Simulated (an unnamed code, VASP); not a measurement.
**Cross-check of Cr2O3 (Eskolaite) between VASP and the unnamed code**

Aim: how closely do two programs agree when they are given the same cell, functional and k mesh? The cell is taken from a series of runs on this material, whose earlier steps may have relaxed or scaled it; both programs get it as it stands.

Calculated with the unnamed code; plane waves, with VASP 6.6.1 beside it; single point at PBE.

In doubt: warnings of the run leave room for a lower electronic state, so energies may not be the lowest and differences between runs may mislead.

### 1. Starting point

The structure is trigonal, space group R-3c (No. 167). The conventional cell has a = 4.957 Å, b = 4.957 Å, c = 13.592 Å, α = 90.00°, β = 90.00°, γ = 120.00°. Nearest to Cr lie 6 O at 1.96 to 2.01 Å. Nearest to O lie 4 Cr at 1.96 to 2.01 Å. Farther neighbours and most contacts between anions are not listed.

### 2. The unnamed code: single point, PBE

The unnamed code runs on its default PAW (the set named soft_2) files.

With cell and atoms fixed, the geometry can't cause a difference; cores, projectors, grids and the points listed under the comparison can.

File input.yaml:

```yaml
crystal:
  lattice:
    - [2.4785, 1.4309626422, 4.5307666667]
    - [-2.4785, 1.4309626422, 4.5307666667]
    - [0.0, -2.8619252844, 4.5307666667]
  atoms:
    - { symbol: Cr, position: [0.34748, 0.34748, 0.34748], spin: 3.0 }
    - { symbol: Cr, position: [0.15252, 0.15252, 0.15252], spin: 3.0 }
    - { symbol: Cr, position: [0.65252, 0.65252, 0.65252], spin: 3.0 }
    - { symbol: Cr, position: [0.84748, 0.84748, 0.84748], spin: 3.0 }
    - { symbol: O, position: [0.5558, 0.25, 0.9442] }
    - { symbol: O, position: [0.25, 0.9442, 0.5558] }
    - { symbol: O, position: [0.9442, 0.5558, 0.25] }
    - { symbol: O, position: [0.4442, 0.75, 0.0558] }
    - { symbol: O, position: [0.75, 0.0558, 0.4442] }
    - { symbol: O, position: [0.0558, 0.4442, 0.75] }
magnetization:
  spin_polarized: true
kpoints:
  mp_grid: { grid: [6, 6, 6] }
scf:
  occupations: { method: fermi_dirac, width: 0.05 }
hamiltonian:
  xc: pbe
  pseudopotentials: { kind: paw }
output:
  optics:
    e_range: [0, 14]
    de: 0.05
    sigma: 0.15
    nscf_kmesh: { grid: [6, 6, 6] }
    bands: { spectra_wanted_up_to: 14 }
```

Run with:

```sh
dft run input.yaml --threads 4 --pin off --max-ram 8192MiB --backend cpu --events-out ev --progress --plain --runs-dir out
```

Numbers of over 12 decimals in the logs are rounded to 6 here.

The program printed:

```text
Engine: dft, x86_64-unknown-linux-gnu
Pseudopotentials: kind: paw
Pseudopotential: Cr, paw, valence charge 14, recommended cutoff 420 eV (normal), Cr.paw
Pseudopotential: O, paw, valence charge 6, recommended cutoff 420 eV (normal), O.paw
Functional definition: PBE
  parameter kappa = 0.804
  parameter beta = 0.066725
  exchange = pbe_x(kappa = kappa, mu = beta*pi^2/3)
  correlation = pbe_c(beta = beta)
Crystal: 10 atoms, lattice volume = 96.414 Å³
Basis set: ecut = 420 eV, 1857 PW (Γ)
Bands: 63, of which v1, the nominal top of the filled ones, is band 46 counted from 1 (45 counted from 0)
Symmetry: 12 space group operations
Space group: R-3c (ITA 167), of the structure as read, at distance tolerance 4.6e-5 Å
Magnetic group: BNS 167.103 (UNI 1333), of the structure as read, at distance tolerance 4.6e-5 Å
k-points: 32 of 216
Non-local potential: Cr, projectors of the file, l = 0: 3, l = 1: 2, l = 2: 3, l = 3: 1
Non-local potential: O, projectors of the file, l = 0: 2, l = 1: 2, l = 2: 1
PAW form: soft (Blöchl's): semilocal exchange-correlation on the pseudo side does not see the compensation charge
PAW one-centre angular grid: Cr, 590 points (default); XC on 64 Gauss nodes
PAW one-centre angular grid: O, 110 points (default); XC on 64 Gauss nodes
Initial density: superposition of atomic densities (chi_scale 0.1, normalization cell, long waves kept (reshape's long-wave potential 0.01 eV rms))
Starting moments: Σ|m| = 12 μB on 4 of 10 sites
Initial wavefunctions: pseudopotential atomic-orbital guess
Functional: x = pbe(κ = 0.804, μ = 0.219515), c = pbe(β = 0.066725)
iter 1 solved again at ethr=1.75e-3 eV; its pass at ethr=3.10e-3 eV (dr2=1.61e0 eV) is discarded
SCF iter   1: F=—  HF=-16920.334772 eV  |F-HF|=—  |Δ(HF+E_count)|=         —  Δρ=5.57e-2 (↑5.57e-2 ↓4.41e-2)  dr2=1.61e0  dr2_m=1.54e0  M=11.989 μB ∫|m|=12.197 μB  β_m=0.30  ethr=1.75e-3  ⟨swp⟩=1.0  Hψ=17699  notcnv=0
Mixer restart at iter 1: flushing history
preconditioner: auto → Resta (q_TF=auto, 2.707 Å⁻¹)  ε∞=8.3  [insulator: Δε(μ)=0.232 eV  Ē_g=10.851 eV  σ=0.050 eV  W_gap=0.81  n_scr=26 (ndim 8)  ℏωp=29.3 eV  f_vac=0.000  D(μ)=0.20/eV (n_scr^D=0)  ε∞_Penn≈8.3]
spin=Collinear: Resta preconditioning applied to the charge; magnetization (m = ρ↑ − ρ↓) channel mixes plain (no charge-response kernel on spin).
SCF iter   2: F=—  HF=-16920.033393 eV  |F-HF|=—  |Δ(HF+E_count)|=   3.01e-1  Δρ=4.16e-2 (↑4.16e-2 ↓3.18e-2)  dr2=7.97e-1  dr2_m=8.33e-1  M=11.996 μB ∫|m|=12.199 μB  β_m=0.65  ethr=1.75e-3  ⟨swp⟩=2.0  Hψ=5086  notcnv=0
SCF iter   3: F=—  HF=-16919.940719 eV  |F-HF|=—  |Δ(HF+E_count)|=   9.27e-2  Δρ=6.12e-3 (↑6.12e-3 ↓4.05e-3)  dr2=8.98e-2  dr2_m=3.01e-3  M=12.000 μB ∫|m|=12.156 μB  β_m=0.61  ethr=8.67e-4  ⟨swp⟩=2.1  Hψ=8305  notcnv=0  defer=87
SCF iter   4: F=—  HF=-16919.938814 eV  |F-HF|=—  |Δ(HF+E_count)|=   1.90e-3  Δρ=2.34e-3 (↑1.79e-3 ↓2.34e-3)  dr2=1.14e-2  dr2_m=7.40e-4  M=12.000 μB ∫|m|=12.155 μB  β_m=0.80  ethr=9.76e-5  ⟨swp⟩=2.5  Hψ=7015  notcnv=0  defer=87
SCF iter   5: F=—  HF=-16919.944041 eV  |F-HF|=—  |Δ(HF+E_count)|=   5.23e-3  Δρ=6.03e-4 (↑6.03e-4 ↓5.51e-4)  dr2=1.50e-3  dr2_m=5.52e-5  M=12.000 μB ∫|m|=12.144 μB  β_m=0.90  ethr=1.24e-5  ⟨swp⟩=2.0  Hψ=6550  notcnv=0  defer=87
SCF iter   6: F=—  HF=-16919.944971 eV  |F-HF|=—  |Δ(HF+E_count)|=   9.30e-4  Δρ=2.17e-4 (↑2.17e-4 ↓1.74e-4)  dr2=2.23e-4  dr2_m=2.80e-6  M=12.000 μB ∫|m|=12.142 μB  β_m=0.92  ethr=1.63e-6  ⟨swp⟩=2.5  Hψ=6996  notcnv=0  defer=87
SCF iter   7: F=—  HF=-16919.945065 eV  |F-HF|=—  |Δ(HF+E_count)|=   9.38e-5  Δρ=1.22e-4 (↑1.22e-4 ↓6.74e-5)  dr2=2.48e-5  dr2_m=1.27e-6  M=12.000 μB ∫|m|=12.141 μB  β_m=0.96  ethr=2.43e-7  ⟨swp⟩=2.5  Hψ=6627  notcnv=0  defer=87
SCF iter   8: F=—  HF=-16919.945080 eV  |F-HF|=—  |Δ(HF+E_count)|=   1.47e-5  Δρ=4.56e-5 (↑3.19e-5 ↓4.56e-5)  dr2=4.79e-6  dr2_m=6.91e-8  M=12.000 μB ∫|m|=12.142 μB  β_m=0.98  ethr=2.69e-8  ⟨swp⟩=2.5  Hψ=6636  notcnv=0  defer=87
SCF iter   9: F=—  HF=-16919.945082 eV  |F-HF|=—  |Δ(HF+E_count)|=   1.86e-6  Δρ=1.67e-5 (↑1.67e-5 ↓9.98e-6)  dr2=5.79e-7  dr2_m=1.51e-8  M=12.000 μB ∫|m|=12.142 μB  β_m=0.99  ethr=5.21e-9  ⟨swp⟩=2.0  Hψ=5683  notcnv=0  defer=87
SCF iter  10: F=—  HF=-16919.945082 eV  |F-HF|=—  |Δ(HF+E_count)|=   1.62e-7  Δρ=2.77e-6 (↑2.77e-6 ↓2.73e-6)  dr2=2.33e-8  dr2_m=1.57e-10  M=12.000 μB ∫|m|=12.142 μB  β_m=0.98  ethr=6.30e-10  ⟨swp⟩=2.0  Hψ=5439  notcnv=0  defer=87
SCF iter  11: F=—  HF=-16919.945082 eV  |F-HF|=—  |Δ(HF+E_count)|=   1.07e-8  Δρ=9.43e-7 (↑9.43e-7 ↓6.64e-7)  dr2=1.92e-9  dr2_m=4.85e-11  M=12.000 μB ∫|m|=12.142 μB  β_m=0.91  ethr=2.53e-11  ⟨swp⟩=2.0  Hψ=6433  notcnv=0  defer=87
SCF iter  12: F=—  HF=-16919.945082 eV  |F-HF|=—  |Δ(HF+E_count)|=  1.64e-10  Δρ=3.09e-7 (↑3.09e-7 ↓1.68e-7)  dr2=1.80e-10  dr2_m=9.47e-12  M=12.000 μB ∫|m|=12.142 μB  β_m=0.96  ethr=2.08e-12  ⟨swp⟩=2.0  Hψ=5449  notcnv=0  defer=87
SCF iter  13: F=—  HF=-16919.945082 eV  |F-HF|=—  |Δ(HF+E_count)|=  4.73e-11  Δρ=2.99e-8 (↑2.99e-8 ↓1.74e-8)  dr2=1.49e-12  dr2_m=1.49e-13  M=12.000 μB ∫|m|=12.142 μB  β_m=0.97  ethr=1.00e-12  ⟨swp⟩=1.0  Hψ=4032  notcnv=0  defer=87
SCF iter  14: F=-16919.945082 eV  HF=-16919.945082 eV  |F-HF|=0.00e0  |Δ(HF+E_count)|=  3.64e-12  Δρ=1.70e-8 (↑1.70e-8 ↓1.28e-8)  dr2=7.04e-13  dr2_m=7.50e-15  M=12.000 μB ∫|m|=12.142 μB  ethr=1.00e-12  ⟨swp⟩=4.5  Hψ=9446  notcnv=0
SCF 1 converged in 14 iterations: F = -16919.945082 eV  dr2 = 7.04e-13
  greatest PAW one-centre occupation: 1.000 electrons in one spin orbital (limit 2), on the Cr atom at site 3 (counted from 0), in its partial waves of l = 0
WARN: an SCF from antiferromagnetic starting moments (3.00, -3.00, -3.00, 3.00, 0.00, 0.00, 0.00, 0.00, 0.00, 0.00 Bohr magnetons, atom by atom) was not made, by what the run has read of turns of its moments that order reads lower: the deck asks for what bars it, or types moments that do (magnetization.spin_polarized, in the input reference, names some of the keys), or the run goes by scf.lower_state_search: light, the default, which as a rule tries one only behind a close that has lost an order of both signs, or on which an open d or half-filled 4f shell of a PAW file has lost a moment that was set nearer to Hund's than to what is left; [rest of the remark cut]
NSCF: frozen V_eff on 32 k-points
output.optics: what the bands over the 95 summed would add to eps1, eps2 and the energy-loss function is held between a lower and an upper bound (7 Lanczos steps). eps1, eps2 and their loss function (loss_summed_bands) are given on every row as the summed bands alone make them. Along an axis, on a row where the two bounds hold the loss function to about 1 % of the greater of itself and 0.5 % of |1/eps|, its cell (loss_completed) is given, with the completed eps1 and eps2 that it is formed of (a cell that is left empty reads nan in the table and null in the record). The two bounds hold it so along every axis on all 281 rows up to 14.000 eV. [rest of the remark cut]
SCF converged after 14 iterations
Magnetization: 11.9997 μB (51.9998 up, 40.0002 down)
Absolute magnetization: 12.1495 μB (∫|ρ↑−ρ↓|, with the PAW one-centre terms)
Spin contamination: 0.0705 ħ² per cell (⟨S²⟩ above its minimum at these occupations)
Per-site moments (μB) at R_I (Å): [(2.411197, 0.810299), (2.411197, 0.810299), (2.411197, 0.810299), (2.411197, 0.810299), (0.015402, 0.810299), (0.015402, 0.810299), (0.015402, 0.810299), (0.015402, 0.810299), (0.015402, 0.810299), (0.015402, 0.810299)]
Free energy (F): -16919.945082 eV
Harris-Foulkes:  -16919.945082 eV  (|F-HF|=0.00e0)
Internal energy: -16919.944938 eV  (E = F + TS)
E sigma→0 (E₀):  -16919.945010 eV
Entropy (-TS):   -0.000144 eV (-0.014 meV/atom)
Fermi energy:    13.300492 eV
--- Per-component energies (eV) ---
  E_band       = -854.252275
  E_kinetic    = 2417.488016
  E_local      = -7891.350864  (includes V_loc(G=0)·N_el)
  E_nonlocal   = 614.136787
  E_hartree    = 3226.042081
  E_xc         = -997.615796
  E_vxc        = -1272.556350  (∫ρ·V_xc dr)
  E_paw        = -5733.926310  (= ΣΔE_a)
  E_vpaw       = -1174.070423  (= ΣTr[D̂ρ^β])
  E_aug_tail   = 0.016445  (compensation charges beyond the density's cutoff)
  E_ewald      = -8554.735299
  E_smearing   = -0.000144  (= −TS)
  E_closure    = -0.000000  (closes the sum)
  Σ components = -16919.945082   (vs F -16919.945082, Δ=0.00e0)
--- Band table (eV; the first three rows and the last of 64) ---
  k-point 0 ↑: bands = [... 42 lower, 11.2510, 11.6785, 11.6785, 11.8062, 11.8523, 11.8523, 12.5862, 12.6998, ... 13 higher]
  k-point 1 ↑: bands = [... 42 lower, 11.4775, 11.6715, 11.7465, 11.8894, 11.9550, 11.9616, 12.5611, 12.5961, ... 13 higher]
  k-point 2 ↑: bands = [... 42 lower, 11.7951, 11.8453, 11.9406, 12.0210, 12.1684, 12.1846, 12.3621, 12.4079, ... 13 higher]
  k-point 31 ↓: bands = [... 42 lower, 14.7777, 14.7777, 14.9462, 14.9462, 15.0056, 15.0056, 15.0056, 15.0056, ... 13 higher]
```

Run time: 4.3 min. Hardware: 4 threads of Intel Xeon at 2.50GHz (Skylake/Cascade Lake), shared host; peak memory 2.9 GiB.

[end of part 1 of 2]

[Lines on the potential files, build, host, timing and source positions are cut from VASP's logs without a mark.]

[Logs are printed without paths, hosts, clocks, repeated set-up lines and the standing remarks that a program may print on its own settings, such as how far it seeks lower states.]

[Hosts, paths, dates, database ids (printed as entryN), source tags and the programs' standing remarks are cut or masked in the printed files.]
